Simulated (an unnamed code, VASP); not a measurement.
# PrO2: VASP beside the unnamed code

Aim: how closely do two programs agree when they are given the same cell, functional and k mesh?

Program: the unnamed code. Level of theory: plane waves, with VASP 6.6.1 beside it; band structure at LDA and band structure at PBE. Results are calculated unless marked as measured.

The database entry behind the starting cell differs from later determinations by our own check (about 0.2 % long), so it need not match the best structure at ambient conditions.

In doubt: warnings of the run leave room for a lower electronic state, so energies may not be the lowest and differences between runs may mislead; a part-filled 4f shell, where there is one, can sit in one of many states, so energies may not be the lowest and differences between runs may mislead; derivatives with an open 4f shell can jump between states, which bears on forces and vibrations.

## (1) Starting point

It takes space group Fm-3m (No. 225, cubic). Conventional cell: a = 5.402 Å, b = 5.402 Å, c = 5.402 Å, α = 90.00°, β = 90.00°, γ = 90.00°. Nearest to Pr lie 8 O at 2.34 Å. Nearest to O lie 4 Pr at 2.34 Å. Farther neighbours and most contacts between anions are not listed.

Coordinates:

```cif
data_structure
_symmetry_space_group_name_H-M 'P 1'
_symmetry_Int_Tables_number 1
_cell_length_a 3.8198
_cell_length_b 3.8198
_cell_length_c 7.6396
_cell_angle_alpha 60.000
_cell_angle_beta 60.000
_cell_angle_gamma 60.000
_cell_volume 78.82
loop_
_atom_site_label
_atom_site_type_symbol
_atom_site_fract_x
_atom_site_fract_y
_atom_site_fract_z
_atom_site_occupancy
Pr1 Pr 0.00000 0.00000 0.00000 1
Pr2 Pr 0.00000 0.00000 0.50000 1
O3 O 0.75000 0.75000 0.37500 1
O4 O 0.75000 0.75000 0.87500 1
O5 O 0.25000 0.25000 0.12500 1
O6 O 0.25000 0.25000 0.62500 1
```

## (2) VASP: band structure, LDA

Levels along a path test the potential and the projectors away from the mesh points.

Lines of VASP's logs that name or quote its potential files are left out.

The input, INCAR:

```
SYSTEM = PrO2
PREC = Accurate
ENCUT = 460
EDIFF = 1E-06
NELM = 150
ISMEAR = 0
SIGMA = 0.03
LREAL = .FALSE.
ALGO = Normal
GGA = CA
NBANDS = 44
ISPIN = 2
MAGMOM = 2 -2 0 0 0 0
LMAXMIX = 6
AMIX = 0.2
BMIX = 1E-04
AMIX_MAG = 0.8
BMIX_MAG = 1E-04
LORBIT = 11
LWAVE = .FALSE.
LCHARG = .FALSE.
KPAR = 4
```

The input, POSCAR:

```
PrO2
1.0
    0.0000000000      2.7010000000      2.7010000000
    2.7010000000      0.0000000000      2.7010000000
    5.4020000000      5.4020000000      0.0000000000
Pr O
2 4
Direct
    0.0000000000      0.0000000000      0.0000000000
    0.0000000000      0.0000000000      0.5000000000
    0.7500000000      0.7500000000      0.3750000000
    0.7500000000      0.7500000000      0.8750000000
    0.2500000000      0.2500000000      0.1250000000
    0.2500000000      0.2500000000      0.6250000000
```

The input, KPOINTS:

```
Automatic mesh
0
Gamma
8 8 8
0 0 0
```

The input, KPOINTS_OPT:

```
Line mode
8
Line-mode
Reciprocal
  0.00000000   0.00000000   0.00000000 GAMMA
  0.00000000   0.50000000   0.50000000 L

  0.00000000   0.50000000   0.50000000 L
 -0.37500000   0.31250000   0.12500000 B1

 -0.31250000   0.31250000   0.50000000 B
  0.00000000   0.00000000   0.50000000 Z

  0.00000000   0.00000000   0.50000000 Z
  0.00000000   0.00000000   0.00000000 GAMMA

  0.00000000   0.00000000   0.00000000 GAMMA
 -0.34375000   0.34375000   0.00000000 X

 -0.34375000   0.31250000   0.31250000 Q
 -0.50000000   0.00000000   0.00000000 F

 -0.50000000   0.00000000   0.00000000 F
 -0.46875000   0.00000000   0.18750000 P1

 -0.46875000   0.00000000   0.18750000 P1
  0.00000000   0.00000000   0.50000000 Z

  0.00000000   0.50000000   0.50000000 L
  0.00000000   0.46875000   0.81250000 P
```

The projector-augmented-wave data sets are Pr and O (PBE family, release 64).

Started as:

```bash
mpirun -np 4 vasp_std
```

Numbers of over 12 decimals in the logs are rounded to 6 here.

The program printed:

```text
[banner, memory and clock lines left out]
running    4 mpi-ranks, on    1 nodes
 distrk:  each k-point on    1 cores,    4 groups
 distr:  one band on    1 cores,    1 groups

 POSCAR found type information on POSCAR PrO
 POSCAR found :  2 types and       6 ions
|                                                                             |
|               ----> ADVICE to this user running VASP <----                  |
|                                                                             |
|     You enforced a specific xc type in the INCAR file but a different       |
|     [... a line on the potential file left out ...]
|     I HOPE YOU KNOW WHAT YOU ARE DOING!                                     |
|                                                                             |

 LDA part: xc-table for (Slater(with rela. corr.)+CA(PZ))
 , standard interpolation
 POSCAR, INCAR and KPOINTS ok, starting setup
 FFT: planning ... GRIDC
 FFT: planning ... GRID_SOFT
 FFT: planning ... GRID
 WAVECAR not read
 entering main loop
       N       E                     dE             d eps       ncg     rms          rms(c)
DAV:   1     0.536620061272E+03    0.53662E+03   -0.18513E+04 15476   0.228E+03
DAV:   2     0.466995973407E+02   -0.48992E+03   -0.41717E+03 15236   0.396E+02
DAV:   3    -0.655284554453E+02   -0.11223E+03   -0.10086E+03 18552   0.208E+02
DAV:   4    -0.735625166570E+02   -0.80341E+01   -0.77194E+01 20292   0.658E+01
DAV:   5    -0.741436979096E+02   -0.58118E+00   -0.57652E+00 21624   0.150E+01    0.631E+01
DAV:   6    -0.553440210568E+02    0.18800E+02   -0.99336E+01 19572   0.705E+01    0.766E+01
DAV:   7    -0.556699447956E+02   -0.32592E+00   -0.48214E+00 20976   0.228E+01    0.909E+01
DAV:   8    -0.589559761373E+02   -0.32860E+01   -0.74682E+00 18624   0.524E+01    0.120E+02
DAV:   9    -0.590431366274E+02   -0.87160E-01   -0.70267E-01 14456   0.398E+00    0.116E+02
DAV:  10    -0.559620299220E+02    0.30811E+01   -0.53436E+00 19368   0.240E+01    0.100E+02
DAV:  11    -0.559538508086E+02    0.81791E-02   -0.12196E+00 20168   0.567E+00    0.127E+02
DAV:  12    -0.567408309753E+02   -0.78698E+00   -0.34428E+00 20888   0.206E+01    0.142E+02
DAV:  13    -0.580210413512E+02   -0.12802E+01   -0.26356E+00 18796   0.452E+01    0.175E+02
DAV:  14    -0.587197364708E+02   -0.69870E+00   -0.74471E-01 18980   0.746E+00    0.188E+02
[...]
DAV:  62    -0.555209612908E+02    0.32874E-04   -0.78108E-04 20868   0.184E-01    0.938E-01
DAV:  63    -0.555210100776E+02   -0.48787E-04   -0.96383E-05 22256   0.762E-02    0.532E-01
DAV:  64    -0.555210452316E+02   -0.35154E-04   -0.20455E-05 15808   0.300E-02    0.391E-01
DAV:  65    -0.555210620744E+02   -0.16843E-04   -0.37475E-05 18792   0.423E-02    0.249E-01
DAV:  66    -0.555210895755E+02   -0.27501E-04   -0.46025E-05 17840   0.693E-02    0.151E-01
DAV:  67    -0.555210880917E+02    0.14838E-05   -0.30127E-05 16384   0.436E-02    0.463E-02
DAV:  68    -0.555210894669E+02   -0.13752E-05   -0.95215E-06 10288   0.218E-02    0.635E-02
DAV:  69    -0.555210892695E+02    0.19741E-06   -0.15858E-06  7608   0.126E-02
   1 F= -.55521089E+02 E0= -.55512753E+02  d E =-.166723E-01  mag=    -0.0000
 Start KPOINTS_OPT (optional k-point list driver)
k-point batch [1-65\72]
       N       E                     dE             ncg
DAV:   1     0.169142016651E+05   -0.53450E+05    15528
DAV:   2    -0.103138731572E+05   -0.27228E+05    14900
DAV:   3    -0.165164361462E+05   -0.62026E+04    17676
DAV:   4    -0.171768127683E+05   -0.66038E+03    19748
DAV:   5    -0.172240639809E+05   -0.47251E+02    21408
DAV:   6    -0.172281076066E+05   -0.40436E+01    20168
DAV:   7    -0.172284933897E+05   -0.38578E+00    21832
DAV:   8    -0.172285348959E+05   -0.41506E-01    21456
DAV:   9    -0.172285388384E+05   -0.39425E-02    21880
DAV:  10    -0.172285392875E+05   -0.44907E-03    21072
DAV:  11    -0.172285393410E+05   -0.53469E-04    15960
DAV:  12    -0.172285393474E+05   -0.64229E-05    11472
DAV:  13    -0.172285393487E+05   -0.13030E-05    10472
DAV:  14    -0.172285393492E+05   -0.56520E-06     9192
k-point batch [66-72\72]
       N       E                     dE             ncg
DAV:   1     0.673328330724E+05   -0.89184E+04     1656
DAV:   2     0.644348928373E+05   -0.28979E+04     1640
DAV:   3     0.637770235798E+05   -0.65787E+03     1888
DAV:   4     0.637043927911E+05   -0.72631E+02     2128
DAV:   5     0.636989984616E+05   -0.53943E+01     2320
DAV:   6     0.636985543171E+05   -0.44414E+00     2256
DAV:   7     0.636985026464E+05   -0.51671E-01     2376
DAV:   8     0.636984968095E+05   -0.58370E-02     2328
DAV:   9     0.636984961604E+05   -0.64907E-03     2384
DAV:  10     0.636984960901E+05   -0.70298E-04     2328
DAV:  11     0.636984960813E+05   -0.88371E-05     1976
DAV:  12     0.636984960803E+05   -0.10192E-05     1248
DAV:  13     0.636984960801E+05   -0.20246E-06     1192
```

Hardware: 4 MPI ranks of AMD EPYC 7R43 (Zen 3), shared host.

OUTCAR, selected parts (step 2):

```text
ion  position               nearest neighbor table
   1  0.000  0.000  0.000-   4 2.34   4 2.34   3 2.34   4 2.34   5 2.34   6 2.34   5 2.34   5 2.34

  LATTYP: Found a trigonal (rhomboedric) cell.
 ALAT       =     6.6160717953
 COS(alpha) =     0.8333333333

 Subroutine GETGRP returns: Found 12 space group operations
 (whereof 12 operations were pure point group operations)

The static configuration has the point symmetry D_3d.

 Found     65 irreducible k-points:

   k-points           NKPTS =     65   k-points in BZ     NKDIM =     65   number of bands    NBANDS=     44

   dimension x,y,z NGX =    28 NGY =   28 NGZ =   54
   dimension x,y,z NGXF=    56 NGYF=   56 NGZF=  108

   ENCUT  =  460.0 eV  33.81 Ry    5.81 a.u.   6.68  6.68 13.36*2*pi/ulx,y,z

   NELECT =      50.0000    total number of electrons

 k-points in reciprocal lattice and weights: Automatic mesh
   0.00000000  0.00000000  0.00000000       0.002
   0.12500000  0.00000000  0.00000000       0.012
   0.25000000  0.00000000  0.00000000       0.012
   0.37500000  0.00000000  0.00000000       0.012
   0.50000000  0.00000000  0.00000000       0.006
   0.12500000  0.12500000  0.00000000       0.012
   0.25000000  0.12500000  0.00000000       0.023
   0.37500000  0.12500000  0.00000000       0.023
   0.50000000  0.12500000  0.00000000       0.023
[...]
0.00000000  0.00000000  0.50000000       0.002
   0.50000000  0.00000000  0.50000000       0.006

 average (electrostatic) potential at core
       1 -74.3703       2 -74.3703       3 -68.7178       4 -68.7178       5 -68.7178
       6 -68.7178

 E-fermi :   5.6739

 spin component 1
 k-point     1 :       0.0000    0.0000    0.0000
  band No.  band energies     occupation
    ...
     20       3.4072      1.00000
     21       3.4072      1.00000
     22       3.6077      1.00000
     23       3.6314      1.00000
     24       3.6314      1.00000
     25       5.6933      0.18017
     26       5.7247      0.00832
     27       5.7247      0.00831
     28       5.7580      0.00004
     29       6.1550      0.00000
    ...

 k-point     2 :       0.1250    0.0000    0.0000
  band No.  band energies     occupation
    ...
     20       3.4404      1.00000
     21       3.4791      1.00000
     22       3.5558      1.00000
     23       3.5769      1.00000
     24       3.7812      1.00000
     25       5.7204      0.01423
     26       5.7242      0.00888
     27       5.7389      0.00109
     28       5.7570      0.00005
     29       6.1030      0.00000
    ...

 k-point     3 :       0.2500    0.0000    0.0000
  band No.  band energies     occupation
    ...
     20       3.2201      1.00000
     21       3.4475      1.00000
     22       3.4543      1.00000
     23       3.5268      1.00000
     24       3.9433      1.00000
     25       5.7056      0.06781
     26       5.7336      0.00245
     27       5.7605      0.00002
     28       5.8031      0.00000
     29       5.9322      0.00000
    ...

 k-point     4 :       0.3750    0.0000    0.0000
  band No.  band energies     occupation
    ...
     21       3.4053      1.00000
     22       3.4627      1.00000
     23       3.5544      1.00000
     24       3.7568      1.00000
     25       5.6544      0.82175
     26       5.6865      0.27746
     27       5.7001      0.10847
     28       5.7666      0.00001
     29       5.9013      0.00000
     30       6.0140      0.00000
    ...

 k-point     5 :       0.5000    0.0000    0.0000
  band No.  band energies     occupation
    ...
     22       3.5024      1.00000
     23       3.5134      1.00000
     24       3.6156      1.00000
     25       5.5979      0.99983
     26       5.6034      0.99956
     27       5.6754      0.47289
     28       5.7608      0.00002
     29       5.9354      0.00000
     30       6.0208      0.00000
     31       6.3409      0.00000
    ...

 k-point     6 :       0.1250    0.1250    0.0000
  band No.  band energies     occupation
    ...
     20       3.0361      1.00000
     21       3.1951      1.00000
     22       3.7297      1.00000
     23       3.7444      1.00000
     24       3.9229      1.00000
     25       5.7132      0.03200
     26       5.7231      0.01021
     27       5.7564      0.00005
     28       5.7715      0.00000
     29       6.1129      0.00000
    ...

  Total       -4.6479341     -4.6479341     -4.6479341     -0.0536480      0.0536480      0.0536480
  in kB      -94.4793288    -94.4793288    -94.4793288     -1.0905120      1.0905120      1.0905120
  external PRESSURE =     -94.4793288 kB  Pullay stress =       0.0000000 kB

  energy-cutoff  :      460.00
  volume of cell :       78.82
      direct lattice vectors                 reciprocal lattice vectors
     0.000000000  2.701000000  2.701000000    -0.185116623  0.185116623  0.185116623
     2.701000000  0.000000000  2.701000000     0.185116623 -0.185116623  0.185116623
     5.402000000  5.402000000  0.000000000     0.092558312  0.092558312 -0.092558312

 POSITION                                       TOTAL-FORCE (eV/Angst)
 -----------------------------------------------------------------------------------
      0.00000      0.00000      0.00000         0.000000     -0.000000     -0.000000
      2.70100      2.70100      0.00000         0.000000     -0.000000     -0.000000
      4.05150      4.05150      4.05150        -0.013855     -0.013855      0.013855
      6.75250      6.75250      4.05150        -0.013855     -0.013855      0.013855
      1.35050      1.35050      1.35050         0.013855      0.013855     -0.013855
      4.05150      4.05150      1.35050         0.013855      0.013855     -0.013855
 -----------------------------------------------------------------------------------
    total drift:                                0.000000      0.000000      0.000000

  FREE ENERGIE OF THE ION-ELECTRON SYSTEM (eV)
  ---------------------------------------------------
  free  energy   TOTEN  =       -55.5210892695 eV

  energy  without entropy=      -55.5044169656  energy(sigma->0) =      -55.51275312

 total charge
# of ion       s       p       d       f       tot
--------------------------------------------------
    1        1.942   5.376   0.585   1.862   9.765
    2        1.942   5.376   0.585   1.862   9.765
    3        1.573   3.403   0.000   0.000   4.975
    4        1.573   3.403   0.000   0.000   4.975
    5        1.573   3.403   0.000   0.000   4.975
    6        1.573   3.403   0.000   0.000   4.975
--------------------------------------------------
tot         10.175  24.363   1.170   3.725  39.432

 magnetization (x)
# of ion       s       p       d       f       tot
--------------------------------------------------
    1       -0.004  -0.018   0.010   1.107   1.094
    2        0.004   0.018  -0.010  -1.107  -1.094
    3        0.001   0.038   0.000   0.000   0.039
    4       -0.001  -0.038   0.000   0.000  -0.039
    5       -0.001  -0.038   0.000   0.000  -0.039
    6        0.001   0.038   0.000   0.000   0.039
--------------------------------------------------
tot          0.000   0.000   0.000   0.000   0.000

[... 1 further part left out ...]
```

The magnetic state follows from one typed start and may not be the lowest. Without U or exact exchange the f electrons of Pr come out too delocalised, which can shrink the cell and pin f bands at the Fermi level. The PAW data sets were made with PBE, a small mismatch for LDA. Oxides and halides of Pr are often magnetic insulators, and a metal at this level, without U or exact exchange, may be an artefact.

(Part 1 of 3 ends here.)

[Lines on the potential files, build, host, timing and source positions are cut from VASP's logs without a mark.]

[Logs are printed without paths, hosts, clocks, repeated set-up lines and the standing remarks that a program may print on its own settings, such as how far it seeks lower states.]

[Hosts, paths, dates, database ids (printed as entryN), source tags and the programs' standing remarks are cut or masked in the printed files.]
